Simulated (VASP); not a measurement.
**A VASP study of PrSc (rSCAN): structure first, properties next**

What structure does PrSc take at this level, and what are its properties? The steps: rough relaxation of the start cell, full relaxation (rSCAN), density, ELF and potential (rSCAN), band structure (rSCAN), density of states (rSCAN) and elastic tensor by finite strains (rSCAN). The cell is invented: it takes the structure of a Materials Project entry for PrIn (space group 221 there), with some of its atoms replaced by other elements, volume scaled by an estimate. It may not be a known or stable phase.

Calculated with VASP 6.6.1; rSCAN, spin-polarised from a ferromagnetic start (one magnetic atom a cell); plane waves and PAW (Pr, Sc_sv), in the first sound run; inputs show where later runs differ.

**1. The structure**

Before any relaxation, the start is as follows. The structure is cubic, space group Pm-3m (No. 221). Conventional cell: a = 3.908 Å, b = 3.908 Å, c = 3.908 Å, α = 90.00°, β = 90.00°, γ = 90.00°. Nearest to Pr lie 8 Sc at 3.38 Å. Nearest to Sc lie 8 Pr at 3.38 Å. It derives from PrIn. it takes the structure of a Materials Project entry for PrIn (space group 221 there), with some of its atoms replaced by other elements, volume scaled by an estimate. Farther neighbours are not listed.

As a file:

```xyz
2
Lattice="3.9078 0.0000 0.0000 0.0000 3.9078 0.0000 0.0000 0.0000 3.9078" Properties=species:S:1:pos:R:3 pbc="T T T"
Pr    1.9539    1.9539    1.9539
Sc    0.0000    0.0000    0.0000
```

**2. Rough relaxation of the start cell**

The start is only an estimate, so a cheap relaxation brings it near a minimum before any careful run.

File INCAR:

```
SYSTEM = PrSc
PREC = Normal
ENCUT = 440
EDIFF = 1E-05
NELM = 60
ISMEAR = 0
SIGMA = 0.05
LREAL = .FALSE.
ALGO = Normal
METAGGA = RSCAN
LASPH = .TRUE.
NBANDS = 19
ISPIN = 2
MAGMOM = 2 0
LMAXMIX = 6
LORBIT = 11
LWAVE = .FALSE.
LCHARG = .FALSE.
IBRION = 2
NSW = 40
ISIF = 3
EDIFFG = -0.04
```

File POSCAR:

```
PrSc
1.0
    3.9078400000      0.0000000000      0.0000000000
    0.0000000000      3.9078400000      0.0000000000
    0.0000000000      0.0000000000      3.9078400000
Pr Sc
1 1
Direct
    0.5000000000      0.5000000000      0.5000000000
    0.0000000000      0.0000000000      0.0000000000
```

File KPOINTS:

```
Automatic mesh
0
Gamma
4 4 4
0 0 0
```

The projector-augmented-wave data sets are Pr and Sc_sv (PBE family, release 64).

Launch:

```bash
> mpirun -np 1 vasp_std
```

The log of the run:

```text
[banner, memory and clock lines left out]
running    1 mpi-ranks, on    1 nodes
 distrk:  each k-point on    1 cores,    1 groups
 distr:  one band on    1 cores,    1 groups

 POSCAR found type information on POSCAR PrSc
 POSCAR found :  2 types and       2 ions
|                                                                             |
|               ----> ADVICE to this user running VASP <----                  |
|                                                                             |
|     You enforced a specific xc type in the INCAR file but a different       |
|     [... a line on the potential file left out ...]
|     I HOPE YOU KNOW WHAT YOU ARE DOING!                                     |
|                                                                             |

 LDA part: xc-table for (None), standard interpolation
 POSCAR, INCAR and KPOINTS ok, starting setup
 FFT: planning ... GRIDC
 FFT: planning ... GRID_SOFT
 FFT: planning ... GRID
 WAVECAR not read
 entering main loop
       N       E                     dE             d eps       ncg     rms          rms(c)
DAV:   1     0.197744699204E+03    0.19774E+03   -0.91580E+03   824   0.192E+03
DAV:   2    -0.478895698974E+02   -0.24563E+03   -0.24074E+03  1064   0.498E+02
DAV:   3    -0.770665018647E+02   -0.29177E+02   -0.27035E+02  1175   0.168E+02
DAV:   4    -0.802865491352E+02   -0.32200E+01   -0.29218E+01  1514   0.500E+01
DAV:   5    -0.805786279344E+02   -0.29208E+00   -0.29063E+00  1146   0.945E+00    0.348E+01
DAV:   6    -0.102983519799E+03   -0.22405E+02   -0.42106E+02  1124   0.873E+01    0.765E+01
DAV:   7    -0.696698073878E+02    0.33314E+02   -0.85629E+01  1267   0.811E+01    0.322E+01
DAV:   8    -0.703809377069E+02   -0.71113E+00   -0.36826E+00  1329   0.165E+01    0.698E+00
DAV:   9    -0.711694117664E+02   -0.78847E+00   -0.36459E+00  1351   0.147E+01    0.818E+00
DAV:  10    -0.710409011043E+02    0.12851E+00   -0.49255E-01  1450   0.793E+00    0.482E+00
DAV:  11    -0.712122075424E+02   -0.17131E+00   -0.21297E+00  1324   0.124E+01    0.728E+00
DAV:  12    -0.711329422107E+02    0.79265E-01   -0.27192E-01  1426   0.398E+00    0.266E+00
DAV:  13    -0.711244046338E+02    0.85376E-02   -0.16178E-01  1396   0.306E+00    0.109E+00
DAV:  14    -0.711420104276E+02   -0.17606E-01   -0.29030E-02  1357   0.163E+00    0.462E-01
DAV:  15    -0.711420099075E+02    0.52005E-06   -0.10228E-02  1357   0.749E-01    0.393E-01
DAV:  16    -0.711424223149E+02   -0.41241E-03   -0.93248E-04  1197   0.277E-01    0.246E-01
DAV:  17    -0.711427112603E+02   -0.28895E-03   -0.92945E-04  1397   0.216E-01    0.200E-01
DAV:  18    -0.711426508394E+02    0.60421E-04   -0.20154E-04  1128   0.117E-01    0.125E-01
DAV:  19    -0.711426178765E+02    0.32963E-04   -0.30041E-04  1184   0.142E-01    0.294E-02
DAV:  20    -0.711426258914E+02   -0.80148E-05   -0.24207E-05   938   0.562E-02
   1 F= -.71142626E+02 E0= -.71139837E+02  d E =-.711426E+02  mag=     2.2830
 curvature:   0.00 expect dE= 0.000E+00 dE for cont linesearch  0.000E+00
 trial: gam= 0.00000 g(F)=  0.000E+00 g(S)=  0.285E-02 ort = 0.000E+00 (trialstep = 0.100E+01)
 search vector abs. value=  0.285E-02
 bond charge predicted
       N       E                     dE             d eps       ncg     rms          rms(c)
DAV:   1    -0.712961678703E+02   -0.15355E+00   -0.22152E+00   979   0.186E+01    0.540E+00
DAV:   2    -0.726921517522E+02   -0.13960E+01   -0.13109E+01  1214   0.262E+01    0.273E+01
DAV:   3    -0.709585684319E+02    0.17336E+01   -0.87901E+00  1366   0.167E+01    0.369E+00
DAV:   4    -0.711448659402E+02   -0.18630E+00   -0.17172E-01  1251   0.432E+00    0.117E+00
DAV:   5    -0.711449667790E+02   -0.10084E-03   -0.28977E-02  1325   0.131E+00    0.519E-01
DAV:   6    -0.711442583154E+02    0.70846E-03   -0.38864E-03  1177   0.564E-01    0.265E-01
DAV:   7    -0.711440621035E+02    0.19621E-03   -0.17614E-03  1346   0.268E-01    0.657E-02
DAV:   8    -0.711441840158E+02   -0.12191E-03   -0.33752E-04  1247   0.117E-01    0.633E-02
DAV:   9    -0.711441991078E+02   -0.15092E-04   -0.21878E-05   973   0.514E-02    0.387E-02
DAV:  10    -0.711441966844E+02    0.24234E-05   -0.22687E-05   853   0.577E-02
   2 F= -.71144197E+02 E0= -.71141470E+02  d E =-.157079E-02  mag=     2.2832
 trial-energy change:   -0.001571  1 .order   -0.001171   -0.002853    0.000511
 step:   0.9078(harm=  0.8480)  dis= 0.00000  next Energy=   -71.144220 (dE=-0.159E-02)
 reached required accuracy - stopping structural energy minimisation
```

Elapsed: 2.2 min, on 1 MPI rank of AMD EPYC 7R43, shared host; peak memory 0.12 GiB.

The logs omit lines about the potential files and the build; timing stands in the text.

Parts of OUTCAR (step 2):

```text
ion  position               nearest neighbor table
   1  0.500  0.500  0.500-   2 3.38   2 3.38   2 3.38   2 3.38   2 3.38   2 3.38   2 3.38   2 3.38

  LATTYP: Found a simple cubic cell.
 ALAT       =     3.9078400000

 Subroutine GETGRP returns: Found 48 space group operations
 (whereof 48 operations were pure point group operations)

The static configuration has the point symmetry O_h .

 Found     10 irreducible k-points:

   k-points           NKPTS =     10   k-points in BZ     NKDIM =     10   number of bands    NBANDS=     19

   dimension x,y,z NGX =    20 NGY =   20 NGZ =   20
   dimension x,y,z NGXF=    40 NGYF=   40 NGZF=   40

   ENCUT  =  440.0 eV  32.34 Ry    5.69 a.u.   6.68  6.68  6.68*2*pi/ulx,y,z

   NELECT =      24.0000    total number of electrons

 k-points in reciprocal lattice and weights: Automatic mesh
   0.00000000  0.00000000  0.00000000       0.016
   0.25000000  0.00000000  0.00000000       0.094
   0.50000000  0.00000000  0.00000000       0.047
   0.25000000  0.25000000  0.00000000       0.188
   0.50000000  0.25000000  0.00000000       0.188
   0.50000000  0.50000000  0.00000000       0.047
   0.25000000  0.25000000  0.25000000       0.125
   0.50000000  0.25000000  0.25000000       0.188
   0.50000000  0.50000000  0.25000000       0.094
   0.50000000  0.50000000  0.50000000       0.016

 average (electrostatic) potential at core
       1 -80.2463       2 -50.6414

 E-fermi :   4.9862

 spin component 1
 k-point     1 :       0.0000    0.0000    0.0000
  band No.  band energies     occupation
    ...
     10       3.3958      1.00000
     11       3.3959      1.00000
     12       4.7664      1.00000
     13       4.7699      1.00000
     14       4.7699      1.00000
     15       6.5342      0.00000
     16       6.5344      0.00000
     17       6.6226      0.00000
     18       6.6227      0.00000
     19       6.6259      0.00000

 k-point     2 :       0.2500    0.0000    0.0000
  band No.  band energies     occupation
    ...
     10       3.7754      1.00000
     11       3.8881      1.00000
     12       4.7688      1.00000
     13       4.7723      1.00000
     14       4.8544      0.99990
     15       6.3516      0.00000
     16       6.3517      0.00000
     17       6.5990      0.00000
     18       6.7621      0.00000
     19       6.8200      0.00000

 k-point     3 :       0.5000    0.0000    0.0000
  band No.  band energies     occupation
    ...
      9       2.8985      1.00000
     10       3.5633      1.00000
     11       4.2148      1.00000
     12       4.7906      1.00000
     13       4.7940      1.00000
     14       5.4122      0.00000
     15       6.0005      0.00000
     16       6.2631      0.00000
     17       6.2636      0.00000
     18       6.4173      0.00000
    ...

 k-point     4 :       0.2500    0.2500    0.0000
  band No.  band energies     occupation
    ...
     10       3.7978      1.00000
     11       4.3756      1.00000
     12       4.7762      1.00000
     13       4.7901      1.00000
     14       4.9855      0.50797
     15       5.8948      0.00000
     16       6.1329      0.00000
     17       6.2178      0.00000
     18       6.2365      0.00000
     19       6.6045      0.00000

 k-point     5 :       0.5000    0.2500    0.0000
  band No.  band energies     occupation
    ...
      9       3.0805      1.00000
     10       3.4035      1.00000
     11       4.4313      1.00000
     12       4.7293      1.00000
     13       4.8210      1.00000
     14       5.6473      0.00000
     15       5.6857      0.00000
     16       5.7653      0.00000
     17       5.8192      0.00000
     18       6.4835      0.00000
    ...

 k-point     6 :       0.5000    0.5000    0.0000
  band No.  band energies     occupation
    ...
      9       2.5397      1.00000
     10       3.5989      1.00000
     11       4.6841      1.00000
     12       4.6841      1.00000
     13       4.9199      0.96961
     14       5.1835      0.00000
     15       5.1836      0.00000
     16       6.5437      0.00000
     17       6.5440      0.00000
     18       6.6867      0.00000
    ...

  Total       -0.0355784     -0.0355784     -0.0355784     -0.0000000     -0.0000000      0.0000000
  in kB       -0.9415876     -0.9415876     -0.9415876     -0.0000000     -0.0000000      0.0000000
  external PRESSURE =      -0.9415876 kB  Pullay stress =       0.0000000 kB

  energy-cutoff  :      440.00
  volume of cell :       60.54
      direct lattice vectors                 reciprocal lattice vectors
     3.926556874 -0.000000000  0.000000000     0.254676051  0.000000000  0.000000000
    -0.000000000  3.926556874 -0.000000000     0.000000000  0.254676051  0.000000000
    -0.000000000 -0.000000000  3.926556874     0.000000000  0.000000000  0.254676051

 POSITION                                       TOTAL-FORCE (eV/Angst)
 -----------------------------------------------------------------------------------
      1.96328      1.96328      1.96328        -0.000000     -0.000000      0.000000
      0.00000      0.00000      0.00000         0.000000      0.000000      0.000000
 -----------------------------------------------------------------------------------
    total drift:                                0.000000      0.000000      0.000000

  FREE ENERGIE OF THE ION-ELECTRON SYSTEM (eV)
  ---------------------------------------------------
  free  energy   TOTEN  =       -71.1441966844 eV

  energy  without entropy=      -71.1387434369  energy(sigma->0) =      -71.14147006

 reached required accuracy - stopping structural energy minimisation

 total charge
# of ion       s       p       d       f       tot
--------------------------------------------------
    1        2.008   5.320   0.538   2.222  10.087
    2        2.270   6.090   0.938   0.000   9.299
--------------------------------------------------
tot          4.278  11.410   1.476   2.222  19.386

 magnetization (x)
# of ion       s       p       d       f       tot
--------------------------------------------------
    1       -0.023  -0.083   0.027   2.183   2.104
    2       -0.003  -0.006  -0.062   0.000  -0.071
--------------------------------------------------
tot         -0.026  -0.089  -0.035   2.183   2.032

[... 6 further parts left out ...]
```

CONTCAR:

```
PrSc
   1.00000000000000
     3.9265568735361929   -0.0000000000000000    0.0000000000000000
    -0.0000000000000000    3.9265568735361929   -0.0000000000000000
    -0.0000000000000000   -0.0000000000000000    3.9265568735361929
  Pr              Sc
     1     1
Direct
     0.5000000000000000    0.5000000000000000    0.5000000000000000
     0.0000000000000000    0.0000000000000000    0.0000000000000000
```

The cell holds one magnetic atom, so no antiferromagnetic order fits into it. The k-mesh is coarse for a metal. Without U or exact exchange the f electrons of Pr come out too delocalised, which can shrink the cell and pin f bands at the Fermi level. SCAN-type functionals tend to overstate the moments of itinerant magnets. This relaxation is a rough one on cheap settings, only to bring the start near its minimum. The PAW data sets were made with PBE, which is usual practice but a small mismatch for other functionals. The run keeps the 48 symmetry operations of its start, so it cannot find a distortion of lower symmetry.

Step by step:

| step | energy less that of the first step (eV) | largest force (eV/Å) | pressure (GPa) | volume (Å³) |
| --- | --- | --- | --- | --- |
| 1 | 0.0000 | 0.0000 | 0.53 | 59.68 |
| 2 | -0.0016 | 0.0000 | -0.09 | 60.54 |

| conventional cell, symmetrised | before | after | change |
| --- | --- | --- | --- |
| a (Å) | 3.908 | 3.927 | +0.5 % |
| b (Å) | 3.908 | 3.927 | +0.5 % |
| c (Å) | 3.908 | 3.927 | +0.5 % |
| volume (Å³/atom) | 29.84 | 30.27 | +1.4 % |

Final coordinates:

```cif
data_structure
_symmetry_space_group_name_H-M 'P 1'
_symmetry_Int_Tables_number 1
_cell_length_a 3.9266
_cell_length_b 3.9266
_cell_length_c 3.9266
_cell_angle_alpha 90.000
_cell_angle_beta 90.000
_cell_angle_gamma 90.000
_cell_volume 60.54
loop_
_atom_site_label
_atom_site_type_symbol
_atom_site_fract_x
_atom_site_fract_y
_atom_site_fract_z
_atom_site_occupancy
Pr1 Pr 0.50000 0.50000 0.50000 1
Sc2 Sc 0.00000 0.00000 0.00000 1
```

Numbers from this step:

```
electrons                                         : 24
bands                                             : 19
irreducible k-points                              : 10
symmetry operations                               : 48
free energy (TOTEN)                               : -71.1442 eV
energy at zero smearing                           : -71.1415 eV
Fermi energy                                      : 4.986 eV
pressure                                          : -0.09416 GPa
moment of the cell, from the last line of the log : 2.283 μB
metallic                                          : yes
SCF cycles over all ionic steps                   : 30
```

Spin moment in the PAW sphere by atom:

| atom | spin moment in the PAW sphere (μB) |
| --- | --- |
| Pr1 | 2.10 |
| Sc2 | -0.07 |

It ends with forces that vanish by symmetry and a pressure of -0.09 GPa.

(Continued in part 2 of 5.)

[Lines on the potential files, build, host, timing and source positions are cut from VASP's logs without a mark.]

[Logs are printed without paths, hosts, clocks, repeated set-up lines and the standing remarks that a program may print on its own settings, such as how far it seeks lower states.]

[Hosts, paths, dates, database ids (printed as entryN), source tags and the programs' standing remarks are cut or masked in the printed files.]

[A measured line is paired with the nearest computed mode of its activity, which favours agreement.]

[In band tables of VASP the shares of atoms and orbitals are scaled to a sum of 1 inside the atoms' spheres.]
